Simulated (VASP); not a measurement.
# LaBi (Fm-3m) in VASP: single point with PBEsol

Aim: the single point of LaBi with PBEsol.

All numbers are computed with VASP 6.6.1; they aren't measurements. Logs are shortened: lines on timing, memory, paths and dates and some standing lists are left out, and cuts for length are marked.

## Step 1: The cell of the first run

Symmetry: Fm-3m, No. 225, cubic system. Conventional cell: a = 6.557 Å, b = 6.557 Å, c = 6.557 Å, α = 90.00°, β = 90.00°, γ = 90.00°. La (site symmetry m-3m) has 6 Bi at 3.28 Å within 4.3 Å. Within 4.3 Å of Bi (site symmetry m-3m) lie 6 La at 3.28 Å.

## Step 2: Single point, PBEsol, non-collinear spin, zero start, spin-orbit coupling

File INCAR:

```
PREC     = Accurate       # precision mode
ENCUT    = 520            # plane-wave cutoff, eV
EDIFF    = 1E-6           # SCF threshold, eV
ISMEAR   = -1             # smearing method
SIGMA    = 0.08           # smearing width, eV
LREAL    = False          # projectors in reciprocal space
LASPH    = True           # aspherical terms in the spheres
NELM     = 150            # most SCF steps
ALGO     = Normal         # electronic algorithm
ISIF     = 2              # what is computed and relaxed
LWAVE    = False          # write WAVECAR
LCHARG   = False          # write CHGCAR
MAGMOM   = 0 0 0 0 0 0    # initial moments
LORBIT   = 11             # projections on sites
LSORBIT  = True           # spin-orbit coupling
GGA_COMPAT= False        
LORBMOM  = True         
LMAXMIX  = 6              # l up to which the mixer works
GGA      = PS             # functional
NBANDS   = 38             # bands
```

File KPOINTS:

```
Automatic mesh
0
Gamma
  10 10 10
```

File POSCAR:

```
LaBi
1.0
    0.0000000000      3.2784014471      3.2784014471
    3.2784014471      0.0000000000      3.2784014471
    3.2784014471      3.2784014471      0.0000000000
La Bi
1 1
Direct
    0.0000000000      0.0000000000      0.0000000000
    0.5000000000      0.5000000000      0.5000000000
```

Potentials or basis: VASP PAW PBE potentials, release 64 (La, Bi_d).

Run with:

```sh
> cat potpaw_PBE.64/La/POTCAR potpaw_PBE.64/Bi_d/POTCAR > POTCAR
> mpirun -np 1 vasp_ncl > vasp.out
```

OUTCAR:

```text
PREC = Accurate
   ENCUT = 520
   EDIFF = 1E-6
   ISMEAR = -1
   LREAL = False
   LASPH = True
   NELM = 150
   ISIF = 2
   LORBIT = 11
   LSORBIT = True
   GGA = PS

 ion  position               nearest neighbor table
   1  0.000  0.000  0.000-   2 3.28   2 3.28   2 3.28   2 3.28   2 3.28   2 3.28
   2  0.500  0.500  0.500-   1 3.28   1 3.28   1 3.28   1 3.28   1 3.28   1 3.28

  LATTYP: Found a face centered cubic cell.
 ALAT       =     6.5568028942

  Lattice vectors:

 A1 = (   0.0000000000,   3.2784014471,   3.2784014471)
 A2 = (   3.2784014471,   0.0000000000,   3.2784014471)
 A3 = (   3.2784014471,   3.2784014471,   0.0000000000)

Analysis of symmetry for initial positions (statically):
=====================================================================
 Subroutine PRICEL returns:
 Original cell was already a primitive cell.

 Routine SETGRP: Setting up the symmetry group for a
 face centered cubic supercell.

 Subroutine GETGRP returns: Found 48 space group operations
 (whereof 48 operations were pure point group operations)
 out of a pool of 48 trial point group operations.

The static configuration has the point symmetry O_h .

Analysis of symmetry for dynamics (positions and initial velocities):
=====================================================================
 Subroutine PRICEL returns:
 Original cell was already a primitive cell.

 Routine SETGRP: Setting up the symmetry group for a
 face centered cubic supercell.

 Subroutine GETGRP returns: Found 48 space group operations
 (whereof 48 operations were pure point group operations)
 out of a pool of 48 trial point group operations.

The dynamic configuration has the point symmetry O_h .

Analysis of structural, dynamic, and magnetic symmetry:
=====================================================================
 Subroutine PRICEL returns:
 Original cell was already a primitive cell.

 Routine SETGRP: Setting up the symmetry group for a
 face centered cubic supercell.

 Subroutine GETGRP returns: Found 48 space group operations
 (whereof 48 operations were pure point group operations)
 out of a pool of 48 trial point group operations.

The overall configuration has the point symmetry O_h .

 Subroutine INISYM returns: Found 48 space group operations
 (whereof 48 operations are pure point group operations),
 and found     1 'primitive' translations

----------------------------------------------------------------------------------------

                                     Primitive cell

  volume of cell :      70.4720

  direct lattice vectors                    reciprocal lattice vectors
     0.000000000  3.278401447  3.278401447    -0.152513354  0.152513354  0.152513354
     3.278401447  0.000000000  3.278401447     0.152513354 -0.152513354  0.152513354
     3.278401447  3.278401447  0.000000000     0.152513354  0.152513354 -0.152513354

  length of vectors
     4.636359789  4.636359789  4.636359789     0.264160878  0.264160878  0.264160878

  position of ions in fractional coordinates (direct lattice)
     0.000000000  0.000000000  0.000000000
     0.500000000  0.500000000  0.500000000

  ion indices of the primitive-cell ions
   primitive index   ion index
                 1           1
                 2           2

----------------------------------------------------------------------------------------

 KPOINTS: Automatic mesh

Automatic generation of k-mesh.
 Grid dimensions read from file:
 generate k-points for:   10   10   10

 Generating k-lattice:
[... 94 lines left out ...]
  volume of cell :       70.47
 maximum number of plane-waves:      3834
   NGX = 17   NGY = 17   NGZ = 17

 number of electron      26.0000000 magnetization       0.0000000      0.0000000      0.0000000

 number of electron      25.9999995 magnetization      -0.0000000     -0.0000000      0.0000000

 number of electron      25.9999995 magnetization       0.0000000      0.0000000     -0.0000000

 Free energy of the ion-electron system (eV)
  ---------------------------------------------------
  ext. energy  EPLUGINS =         0.00000000
  ---------------------------------------------------
  free energy    TOTEN  =       -12.86243367 eV

  energy without entropy =      -12.85319822  energy(sigma->0) =      -12.85781594

 E-fermi :   7.0512     XC(G=0):  -9.7377

 val. band max:        7.0046173467   @ k =   0.4000   0.4000   0.0000
 cond. band min:       7.0587598178   @ k =   0.5000   0.5000   0.0000
 fundamental gap:      0.0541424710
 Fermi energy:         7.0511910892

 k-point     1 :       0.0000    0.0000    0.0000
  band No.  band energies     occupation
      1     -25.8460      1.00000
      2     -25.8460      1.00000
      3     -16.4234      1.00000
      4     -16.4234      1.00000
      5     -16.4234      1.00000
      6     -16.4234      1.00000
[... 973 lines left out ...]
     37       9.0352      0.00000
     38       9.0632      0.00000

 [... further k-points ...]
[... 5 lines left out ...]
  --------------------------------------------------------------------------------------
  -------------------------------------------------------------------------------------
  Total       -0.1565019     -0.1565019     -0.1565019     -0.0000000     -0.0000000     -0.0000000
  in kB       -3.5580633     -3.5580633     -3.5580633     -0.0000000     -0.0000000     -0.0000000
  external PRESSURE =      -3.5580633 kB  Pullay stress =       0.0000000 kB

 VOLUME and BASIS-vectors are now :
 -----------------------------------------------------------------------------
  energy-cutoff  :      520.00
  volume of cell :       70.47
      direct lattice vectors                 reciprocal lattice vectors
     0.000000000  3.278401447  3.278401447    -0.152513354  0.152513354  0.152513354
     3.278401447  0.000000000  3.278401447     0.152513354 -0.152513354  0.152513354
     3.278401447  3.278401447  0.000000000     0.152513354  0.152513354 -0.152513354

 POSITION                                       TOTAL-FORCE (eV/Angst)
 -----------------------------------------------------------------------------------
      0.00000      0.00000      0.00000        -0.000000     -0.000000      0.000000
      3.27840      3.27840      3.27840         0.000000      0.000000     -0.000000
 -----------------------------------------------------------------------------------
    total drift:                                0.000000      0.000000      0.000000

  FREE ENERGIE OF THE ION-ELECTRON SYSTEM (eV)
  ---------------------------------------------------
  free  energy   TOTEN  =       -12.8624336716 eV

  energy  without entropy=      -12.8531982153  energy(sigma->0) =      -12.85781594

 orbital moment (x)

 # of ion     p       d       f       tot
 ------------------------------------------------
  1        -0.000  -0.000  -0.000  -0.000
  2        -0.000  -0.000   0.000  -0.000
 ------------------------------------------------
           -0.000  -0.000  -0.000  -0.000

 orbital moment (y)

 # of ion     p       d       f       tot
 ------------------------------------------------
  1         0.000  -0.000  -0.000  -0.000
  2        -0.000  -0.000   0.000  -0.000
 ------------------------------------------------
           -0.000  -0.000  -0.000  -0.000

 orbital moment (z)

 # of ion     p       d       f       tot
 ------------------------------------------------
  1         0.000  -0.000  -0.000  -0.000
  2         0.000   0.000   0.000   0.000
 ------------------------------------------------
            0.000  -0.000  -0.000  -0.000

 Spin-Orbit-Coupling matrix elements

 Ion:    1  E_soc:     -0.6137185
 l=   1
     0.0000000    -0.0983493    -0.0983493
    -0.0983493     0.0000000    -0.0983493
    -0.0983493    -0.0983493     0.0000000
 l=   2
     0.0000000     0.0000448     0.0000000     0.0000448    -0.0036954
     0.0000448     0.0000000    -0.0027716     0.0000448    -0.0009239
     0.0000000    -0.0027716     0.0000000    -0.0027716     0.0000000
     0.0000448     0.0000448    -0.0027716     0.0000000    -0.0009239
    -0.0036954    -0.0009239     0.0000000    -0.0009239     0.0000000
 l=   3
     0.0000000    -0.0000013     0.0000000     0.0000000     0.0000000    -0.0000114    -0.0003102
    -0.0000013     0.0000000    -0.0000022     0.0000000    -0.0000022    -0.0000035    -0.0000013
     0.0000000    -0.0000022     0.0000000    -0.0002188     0.0000272    -0.0000527     0.0000000
     0.0000000     0.0000000    -0.0002188     0.0000000    -0.0002188     0.0000000     0.0000000
     0.0000000    -0.0000022     0.0000272    -0.0002188     0.0000000    -0.0000527     0.0000000
    -0.0000114    -0.0000035    -0.0000527     0.0000000    -0.0000527     0.0000000    -0.0000114
    -0.0003102    -0.0000013     0.0000000     0.0000000     0.0000000    -0.0000114     0.0000000

 Ion:    2  E_soc:     -1.5986022
 l=   1
     0.0000000    -0.1992568    -0.1992568
    -0.1992568     0.0000000    -0.1992568
    -0.1992568    -0.1992568     0.0000000
 l=   2
     0.0000000    -0.0135136     0.0000000    -0.0135136    -0.0536633
    -0.0135136     0.0000000    -0.0402475    -0.0135136    -0.0134158
     0.0000000    -0.0402475     0.0000000    -0.0402475     0.0000000
    -0.0135136    -0.0135136    -0.0402475     0.0000000    -0.0134158
    -0.0536633    -0.0134158     0.0000000    -0.0134158     0.0000000
 l=   3
     0.0000000     0.0000000     0.0000000     0.0000000     0.0000000     0.0000000     0.0000000
     0.0000000     0.0000000     0.0000000     0.0000000     0.0000000     0.0000000     0.0000000
     0.0000000     0.0000000     0.0000000     0.0000000     0.0000000     0.0000000     0.0000000
     0.0000000     0.0000000     0.0000000     0.0000000     0.0000000     0.0000000     0.0000000
     0.0000000     0.0000000     0.0000000     0.0000000     0.0000000     0.0000000     0.0000000
     0.0000000     0.0000000     0.0000000     0.0000000     0.0000000     0.0000000     0.0000000
     0.0000000     0.0000000     0.0000000     0.0000000     0.0000000     0.0000000     0.0000000

 total charge

# of ion       s       p       d       f       tot
--------------------------------------------------
    1        2.027   5.628   0.713   0.116   8.484
    2        1.429   1.722   9.885   0.000  13.036
--------------------------------------------------
tot          3.456   7.350  10.598   0.116  21.520

 magnetization (x)

# of ion       s       p       d       f       tot
--------------------------------------------------
    1       -0.000   0.000   0.000   0.000  -0.000
    2        0.000   0.000   0.000   0.000   0.000
--------------------------------------------------
tot         -0.000   0.000   0.000   0.000  -0.000

 magnetization (y)

# of ion       s       p       d       f       tot
--------------------------------------------------
    1       -0.000  -0.000   0.000   0.000  -0.000
    2        0.000   0.000   0.000   0.000   0.000
--------------------------------------------------
tot         -0.000  -0.000   0.000   0.000   0.000

 magnetization (z)

# of ion       s       p       d       f       tot
--------------------------------------------------
    1       -0.000   0.000  -0.000   0.000  -0.000
    2        0.000   0.000   0.000   0.000   0.000
--------------------------------------------------
tot         -0.000   0.000  -0.000   0.000  -0.000
```

It took 7.1 min on 1 thread of Intel Xeon Platinum 8259CL at 2.50GHz (Skylake/Cascade Lake), shared host; peak memory 0.5 GiB.

What came out:

```
Free energy                                           : -12.8624 eV
Pressure                                              : -0.4 GPa
Net moment                                            : 0.00 μB per cell
Valence electrons inside the program's atomic spheres : La 8.48; Bi 13.04
```

Moments on the atoms (μB; x, y, z):
```
La  0.00 0.00 0.00
Bi  0.00 0.00 0.00
```

Caveat: the PAW data sets were made with another functional, which shifts forces and pressure a little.
